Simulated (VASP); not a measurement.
# AlAg in VASP: notebook

AlAg is run at these levels: r2SCAN; tasks: single point, molecular dynamics.

All numbers are computed with VASP 6.6.1; they aren't measurements. Logs are shortened: lines on timing, memory, paths and dates and some standing lists are left out, and cuts for length are marked.

**1. The cell of the first run**

The typed cell holds 8 atoms: a = 5.853 Å, b = 5.853 Å, c = 4.428 Å, α = 90.00°, β = 90.00°, γ = 120.00°.

**2. Single point, r2SCAN**

POSCAR

```
AlAg
1.0
    5.8527740000      0.0000000000      0.0000000000
   -2.9263860000      5.0686500000      0.0000000000
    0.0000000000      0.0000000000      4.4276040000
Al Ag
4 4
Direct
   -0.0016617638     -0.0035910943      0.4967698105
    0.0051471156      0.4995827291      0.4970670367
    0.5040933172      0.0016126582      0.5026720999
    0.4934800075      0.4996606591      0.4941044863
    0.3311640013      0.1655024513      0.0049103307
    0.3386900652      0.6639767986      0.0002141113
    0.8320451503      0.1686350409     -0.0035134127
    0.8332766365      0.6699119095      0.0024035573
```

INCAR.step1

```
PREC = Accurate ; ENCUT = 440
ISMEAR = 1 ; SIGMA = 0.05
LREAL = F ; LASPH = T
NELM = 120 ; NBANDS = 38
GGA = PE ; ALGO = Normal
EDIFF = 1E-5 ; LWAVE = T
LCHARG = F ; GGA_COMPAT = F
```

INCAR.step2

```
PREC = Accurate ; ENCUT = 440
EDIFF = 1E-6 ; ISMEAR = 1
SIGMA = 0.05 ; LREAL = F
LASPH = T ; NELM = 120
ALGO = Normal ; ISIF = 2
LWAVE = F ; LCHARG = T
METAGGA = R2SCAN ; LMIXTAU = T
LELF = T ; LVHAR = T
NBANDS = 38 ; ISTART = 1
GGA_COMPAT = F
```

KPOINTS

```
Automatic mesh
0
Gamma
  2 2 2
```

Potentials or basis: VASP PAW PBE potentials, release 64 (Al, Ag).

Run with:

```sh
> cat potpaw_PBE.64/Al/POTCAR potpaw_PBE.64/Ag/POTCAR > POTCAR
> cp INCAR.step1 INCAR
> mpirun -np 1 vasp_std > vasp.out
> cp INCAR.step2 INCAR
> mpirun -np 1 vasp_std > vasp.out
```

OUTCAR:

```text
PREC = Accurate
   ENCUT = 440
   EDIFF = 1E-6
   ISMEAR = 1
   LREAL = F
   LASPH = T
   NELM = 120
   ISIF = 2
   METAGGA = R2SCAN
   ISTART = 1

 ion  position               nearest neighbor table
   1  0.998  0.996  0.497-   8 2.74   5 2.75   8 2.78   7 2.80   7 2.80   5 2.81   3 2.91   4 2.92
                             2 2.93   2 2.93   4 2.93   3 2.95
   2  0.005  0.500  0.497-   6 2.77   7 2.78   7 2.78   8 2.79   6 2.80   8 2.83   4 2.86   3 2.92
                             1 2.93   1 2.93   3 2.93   4 2.99
   3  0.504  0.002  0.503-   7 2.75   5 2.79   6 2.79   7 2.79   5 2.80   6 2.81   4 2.91   1 2.91
                             2 2.92   2 2.93   1 2.95   4 2.95
   4  0.493  0.500  0.494-   6 2.72   5 2.75   6 2.76   8 2.78   5 2.83   8 2.83   2 2.86   3 2.91
                             1 2.92   1 2.93   3 2.95   2 2.99
   5  0.331  0.166  0.005-   4 2.75   1 2.75   3 2.79   3 2.80   1 2.81   4 2.83   6 2.90   8 2.91
                             7 2.92   7 2.93   8 2.95   6 2.96
   6  0.339  0.664  0.000-   4 2.72   4 2.76   2 2.77   3 2.79   2 2.80   3 2.81   8 2.88   5 2.90
                             7 2.92   7 2.93   5 2.96   8 2.98
   7  0.832  0.169  0.996-   3 2.75   2 2.78   2 2.78   3 2.79   1 2.80   1 2.80   6 2.92   8 2.92
                             5 2.92   8 2.93   5 2.93   6 2.93
   8  0.833  0.670  0.002-   1 2.74   4 2.78   1 2.78   2 2.79   2 2.83   4 2.83   6 2.88   5 2.91
                             7 2.92   7 2.93   5 2.95   6 2.98

  LATTYP: Found a hexagonal cell.
 ALAT       =     5.8527740000
 C/A-ratio  =     0.7564966629

  Lattice vectors:

 A1 = (   5.8527740000,   0.0000000000,   0.0000000000)
 A2 = (  -2.9263860000,   5.0686500000,   0.0000000000)
 A3 = (   0.0000000000,   0.0000000000,   4.4276040000)

Analysis of symmetry for initial positions (statically):
=====================================================================
 Subroutine PRICEL returns:
 Original cell was already a primitive cell.

 Routine SETGRP: Setting up the symmetry group for a
 hexagonal supercell.

 Subroutine GETGRP returns: Found  1 space group operations
 (whereof  1 operations were pure point group operations)
 out of a pool of 24 trial point group operations.

The static configuration has the point symmetry C_1 .

Analysis of symmetry for dynamics (positions and initial velocities):
=====================================================================
 Subroutine PRICEL returns:
 Original cell was already a primitive cell.

 Routine SETGRP: Setting up the symmetry group for a
 hexagonal supercell.

 Subroutine GETGRP returns: Found  1 space group operations
 (whereof  1 operations were pure point group operations)
 out of a pool of 24 trial point group operations.

The dynamic configuration has the point symmetry C_1 .

 Subroutine INISYM returns: Found  1 space group operations
 (whereof  1 operations are pure point group operations),
 and found     1 'primitive' translations

----------------------------------------------------------------------------------------

                                     Primitive cell

  volume of cell :     131.3478

  direct lattice vectors                    reciprocal lattice vectors
     5.852774000  0.000000000  0.000000000     0.170859152  0.098645562  0.000000000
    -2.926386000  5.068650000  0.000000000     0.000000000  0.197291192  0.000000000
     0.000000000  0.000000000  4.427604000     0.000000000  0.000000000  0.225855790

  length of vectors
     5.852774000  5.852772663  4.427604000     0.197291147  0.197291192  0.225855790

  position of ions in fractional coordinates (direct lattice)
     0.998338236  0.996408906  0.496769810
     0.005147116  0.499582729  0.497067037
     0.504093317  0.001612658  0.502672100
     0.493480007  0.499660659  0.494104486
     0.331164001  0.165502451  0.004910331
     0.338690065  0.663976799  0.000214111
     0.832045150  0.168635041  0.996486587
     0.833276637  0.669911910  0.002403557

  ion indices of the primitive-cell ions
   primitive index   ion index
                 1           1
                 2           2
                 3           3
                 4           4
                 5           5
                 6           6
                 7           7
                 8           8

----------------------------------------------------------------------------------------

 KPOINTS: Automatic mesh

Automatic generation of k-mesh.
 Grid dimensions read from file:
 generate k-points for:    2    2    2

 Generating k-lattice:

  Cartesian coordinates                     Fractional coordinates (reciprocal lattice)
     0.085429576  0.049322781  0.000000000     0.500000000  0.000000000  0.000000000
     0.000000000  0.098645596  0.000000000     0.000000000  0.500000000  0.000000000
     0.000000000  0.000000000  0.112927895     0.000000000  0.000000000  0.500000000

  Length of vectors
     0.098645573  0.098645596  0.112927895

  Shift w.r.t. Gamma in fractional coordinates (k-lattice)
     0.000000000  0.000000000  0.000000000

 Subroutine IBZKPT returns following result:
 ===========================================

 Found      8 irreducible k-points:

 Following reciprocal coordinates:
            Coordinates               Weight
  0.000000  0.000000  0.000000      1.000000
  0.500000  0.000000  0.000000      1.000000
  0.000000  0.500000  0.000000      1.000000
  0.500000  0.500000  0.000000      1.000000
  0.000000  0.000000  0.500000      1.000000
  0.500000  0.000000  0.500000      1.000000
  0.000000  0.500000  0.500000      1.000000
  0.500000  0.500000  0.500000      1.000000
   k-points           NKPTS =      8   k-points in BZ     NKDIM =      8   number of bands    NBANDS=     38
   number of dos      NEDOS =    301   number of ions     NIONS =      8
   total plane-waves  NPLWV =  48000
   dimension x,y,z NGX =    40 NGY =   40 NGZ =   30
   dimension x,y,z NGXF=    80 NGYF=   80 NGZF=   60
   ions per type =               4   4
   NGX,Y,Z   is equivalent  to a cutoff of  11.36, 11.36, 11.26 a.u.
   NGXF,Y,Z  is equivalent  to a cutoff of  22.72, 22.72, 22.53 a.u.
 SYSTEM =  unknown system
   PREC   = accura    normal or accurate (medium, high low for compatibility)
   ISTART =      1    job   : 0-new  1-cont  2-samecut
   ICHARG =      0    charge: 1-file 2-atom 10-const
   ISPIN  =      1    spin polarized calculation?
   LNONCOLLINEAR =      F non collinear calculations
   LSORBIT =      F    spin-orbit coupling
   LASPH  =      T    aspherical Exc in radial PAW
   ENCUT  =  440.0 eV  32.34 Ry    5.69 a.u.  10.01 10.01  7.57*2*pi/ulx,y,z
   NELM   =    120;   NELMIN=  2; NELMDL=  0     # of ELM steps
   EDIFF  = 0.1E-05   stopping-criterion for ELM
   LREAL  =      F    real-space projection
   EDIFFG = 0.1E-04   stopping-criterion for IOM
   NSW    =      0    number of steps for IOM
   IBRION =     -1    ionic relax: 0-MD 1-quasi-New 2-CG
   NFREE  =      0    steps in history (QN), initial steepest desc. (CG)
   ISIF   =      2    stress and relaxation
   ISYM   =      2    0-nonsym 1-usesym 2-fastsym
   POTIM  = 0.5000    time-step for ionic-motion
   TEBEG  =    0.0;   TEEND  =   0.0 temperature during run
   PSTRESS=    0.0 pullay stress
   NELECT =      56.0000    total number of electrons
   NUPDOWN=      -1.0000    fix difference up-down
   EMIN   =  10.00;   EMAX   =-10.00  energy-range for DOS
   EFERMI =   0.00;   METHOD = LEGACY
   ISMEAR =     1;   SIGMA  =   0.05  broadening in eV -4-tet -1-fermi 0-gaus
   EFERMI_NEDOS =   21; number of points for ismear=-14 and -15
   IALGO  =     38    algorithm
   IMIX   =      4    mixing-type and parameters
     AMIX     =   0.40;   BMIX     =  1.00
     AMIX_MAG =   1.60;   BMIX_MAG =  1.00
  volume/ion in A,a.u.               =      16.42       110.80
  Fermi-wavevector in a.u.,A,eV,Ry     =   1.232149  2.328424 20.656245  1.518191
  Thomas-Fermi vector in A             =   2.366931
   LORBIT       =      0    0 simple, 1 ext, 2 COOP (PROOUT), +10 PAW based schemes
   METAGGA = R2SCAN    functional components
   LHFCALC =     F    Hartree Fock is set to
   AEXX    =    0.0000 exact exchange contribution
   IVDW    =     0    specifies the selected vdW correction
   LEPSILON=     F    determine dielectric tensor
   LRPA    =     F    only Hartree local field effects (RPA)
 non-spin polarized calculation
 Methfessel and Paxton  Order N= 1 SIGMA  =   0.05
  energy-cutoff  :      440.00
  volume of cell :      131.35
 maximum number of plane-waves:      2760
   NGX = 21   NGY = 21   NGZ = 15

 number of electron      56.0000011 magnetization

 Free energy of the ion-electron system (eV)
  ---------------------------------------------------
  ext. energy  EPLUGINS =         0.00000000
  ---------------------------------------------------
  free energy    TOTEN  =      -111.44924318 eV

  energy without entropy =     -111.44506272  energy(sigma->0) =     -111.44784969

 E-fermi :   9.5013     XC(G=0): -12.2041

 val. band max:        9.4995650006   @ k =   0.5000   0.0000   0.0000
 cond. band min:       9.5115176980   @ k =   0.0000   0.5000   0.0000
 fundamental gap:      0.0119526973
 Fermi energy:         9.5013411711

 k-point     1 :       0.0000    0.0000    0.0000
  band No.  band energies     occupation
      1      -2.0223      2.00000
      2       1.6396      2.00000
      3       1.6510      2.00000
      4       1.6667      2.00000
      5       1.9587      2.00000
      6       2.1248      2.00000
[... 30 lines left out ...]
     37      15.0254      0.00000
     38      15.0862      0.00000

 k-point     2 :       0.5000    0.0000    0.0000
  band No.  band energies     occupation
      1      -0.5736      2.00000
      2      -0.5202      2.00000
      3       1.7739      2.00000
      4       1.8452      2.00000
      5       2.3634      2.00000
      6       2.3850      2.00000
[... 30 lines left out ...]
     37      13.3551      0.00000
     38      13.4281      0.00000
[... 203 lines left out ...]
     37      14.2945      0.00000
     38      14.3757      0.00000

 k-point     8 :       0.5000    0.5000    0.5000
  band No.  band energies     occupation
      1       0.3514      2.00000
      2       0.4735      2.00000
      3       1.5711      2.00000
      4       1.6223      2.00000
      5       2.1623      2.00000
      6       2.1753      2.00000
[... 30 lines left out ...]
     37      14.2923      0.00000
     38      14.3995      0.00000

------------------------ aborting loop because EDIFF is reached ----------------------------------------

  FORCE on cell =-STRESS in cart. coord.  units (eV):
  Direction    XX          YY          ZZ          XY          YZ          ZX
  --------------------------------------------------------------------------------------
  -------------------------------------------------------------------------------------
  Total       -0.6344403     -1.5470898      4.1848524      0.1706577      0.0100828      0.0227245
  in kB       -7.7388869    -18.8713629     51.0467270      2.0816787      0.1229902      0.2771925
  external PRESSURE =       8.1454924 kB  Pullay stress =       0.0000000 kB

 VOLUME and BASIS-vectors are now :
 -----------------------------------------------------------------------------
  energy-cutoff  :      440.00
  volume of cell :      131.35
      direct lattice vectors                 reciprocal lattice vectors
     5.852774000  0.000000000  0.000000000     0.170859152  0.098645562  0.000000000
    -2.926386000  5.068650000  0.000000000     0.000000000  0.197291192  0.000000000
     0.000000000  0.000000000  4.427604000     0.000000000  0.000000000  0.225855790

 POSITION                                       TOTAL-FORCE (eV/Angst)
 -----------------------------------------------------------------------------------
      2.92717      5.05045      2.19950        -0.009994     -0.169479      0.102787
     -1.43185      2.53221      2.20082        -0.093950      0.124411      0.056677
      2.94563      0.00817      2.22563        -0.049401      0.189148     -0.020614
      1.42603      2.53260      2.18770         0.125625     -0.121950      0.164376
      1.45390      0.83887      0.02174         0.037168     -0.050289     -0.101354
      0.03922      3.36547      0.00095        -0.137775      0.167787     -0.077694
      4.37628      0.85475      4.41205         0.071375      0.043720     -0.013299
      2.91656      3.39555      0.01064         0.056953     -0.183348     -0.110879
 -----------------------------------------------------------------------------------
    total drift:                                0.000729      0.000320      0.000235

  FREE ENERGIE OF THE ION-ELECTRON SYSTEM (eV)
  ---------------------------------------------------
  free  energy   TOTEN  =      -111.4492431810 eV

  energy  without entropy=     -111.4450627198  energy(sigma->0) =     -111.44784969
```

Wall time 56 s (1 thread of Intel Xeon 6975P-C (Granite Rapids), shared host); peak memory 0.23 GiB.

What came out:

- Free energy: -111.4492 eV
- Pressure: 0.8 GPa
- Largest force: 0.240 eV/Å
- Band gap on the k mesh: zero (bands 28 and 29 overlap by 1.41 eV)

Forces on the atoms (eV/Å):
```
Al  -0.010 -0.169  0.103
Al  -0.094  0.124  0.057
Al  -0.049  0.189 -0.021
Al   0.126 -0.122  0.164
Ag   0.037 -0.050 -0.101
Ag  -0.138  0.168 -0.078
Ag   0.071  0.044 -0.013
Ag   0.057 -0.183 -0.111
```

Stress tensor (GPa, compression positive):
```
-0.77  0.21  0.03
 0.21 -1.89  0.01
 0.03  0.01  5.10
```

Caveat: the k points lie up to 0.71 Å⁻¹ apart, too coarse for converged energies and pressures of a metal; the PAW data sets were made with another functional, which shifts forces and pressure a little.

**3. Single point, r2SCAN**

POSCAR

```
AlAg
1.0
    5.8527740000      0.0000000000      0.0000000000
   -2.9263860000      5.0686500000      0.0000000000
    0.0000000000      0.0000000000      4.4276040000
Al Ag
4 4
Direct
   -0.0039956877     -0.0072536080      0.4944179741
    0.0070659816      0.4935229302      0.5000851476
    0.5076679645      0.0011805905      0.5027466323
    0.4915040860      0.4954467166      0.4944502715
    0.3289716490      0.1639584505      0.0078109966
    0.3451622397      0.6632401132     -0.0004943983
    0.8307638925      0.1700610616     -0.0075135446
    0.8346196728      0.6723936354      0.0055431787
```

INCAR.step1

```
SYSTEM = AlAg
ALGO = Normal ; EDIFF = 1E-5
ENCUT = 440 ; GGA = PE
GGA_COMPAT = .False. ; ISMEAR = 1
LASPH = .True. ; LCHARG = .False.
LREAL = .False. ; LWAVE = .True.
NBANDS = 38 ; NELM = 120
PREC = Accurate ; SIGMA = 0.05
```

INCAR.step2

```
SYSTEM = AlAg
ALGO = Normal ; EDIFF = 1E-6
ENCUT = 440 ; GGA_COMPAT = .False.
ISIF = 2 ; ISMEAR = 1
ISTART = 1 ; LASPH = .True.
LCHARG = .False. ; LMIXTAU = .True.
LREAL = .False. ; LWAVE = .False.
METAGGA = R2SCAN ; NBANDS = 38
NELM = 120 ; PREC = Accurate
SIGMA = 0.05
```

KPOINTS

```
k-points
0
Gamma
  2 2 2
  0 0 0
```

Potentials or basis: VASP PAW PBE potentials, release 64 (Al, Ag).

Run with:

```sh
> cat potpaw_PBE.64/Al/POTCAR potpaw_PBE.64/Ag/POTCAR > POTCAR
> cp INCAR.step1 INCAR
> mpirun -np 1 vasp_std > vasp.out
> cp INCAR.step2 INCAR
> mpirun -np 1 vasp_std > vasp.out
```

Run time: 54 s. Hardware: 1 thread of Intel Xeon 6975P-C (Granite Rapids), shared host; peak memory 0.23 GiB.

Results (log left out):

```yaml
Free_energy: -111.4269 eV
Pressure: 1.0 GPa
Largest_force: 0.375 eV/Å
Band_gap_on_the_k_mesh: zero (bands 28 and 29 overlap by 1.46 eV)
```

Forces on the atoms (eV/Å):
```
Al  -0.007 -0.219  0.171
Al  -0.093  0.304 -0.019
Al  -0.240  0.148 -0.038
Al   0.256 -0.103  0.189
Ag   0.067 -0.085 -0.142
Ag  -0.254  0.207 -0.057
Ag   0.092  0.045  0.033
Ag   0.181 -0.298 -0.137
```

Stress tensor (GPa, compression positive):
```
-0.17  0.38  0.05
 0.38 -2.15  0.03
 0.05  0.03  5.31
```

Levels at points of the mesh, in eV from the Fermi level:
```csv
k point,band 24,band 25,band 26,band 27,band 28,band 29,band 30,band 31,band 32,band 33
"(0.00, 0.00, 0.00)",-4.63,-3.52,-2.54,-2.48,-2.43,-0.07,2.36,2.42,2.57,3.70
"(0.50, 0.00, 0.00)",-4.02,-1.03,-0.97,0.00,0.05,0.39,0.48,0.79,0.82,2.19
"(0.00, 0.50, 0.00)",-4.02,-1.01,-0.96,0.01,0.04,0.39,0.48,0.78,0.83,2.19
"(0.50, 0.50, 0.00)",-4.06,-1.12,-0.88,-0.04,0.09,0.38,0.51,0.73,0.87,2.25
"(0.00, 0.00, 0.50)",-4.37,-4.27,-2.08,-1.99,-1.99,-1.37,-1.30,-1.20,0.88,0.90
"(0.50, 0.00, 0.50)",-5.45,-4.29,-4.15,-2.11,-2.06,0.75,0.92,2.00,2.15,3.86
"(0.00, 0.50, 0.50)",-5.48,-4.29,-4.14,-2.11,-2.04,0.78,0.88,2.03,2.10,3.86
"(0.50, 0.50, 0.50)",-5.43,-4.30,-4.15,-2.13,-2.05,0.79,0.92,2.00,2.13,3.71
```

Caveat: the k points lie up to 0.71 Å⁻¹ apart, too coarse for converged energies and pressures of a metal; the PAW data sets were made with another functional, which shifts forces and pressure a little.

(Continued in part 2 of 2.)
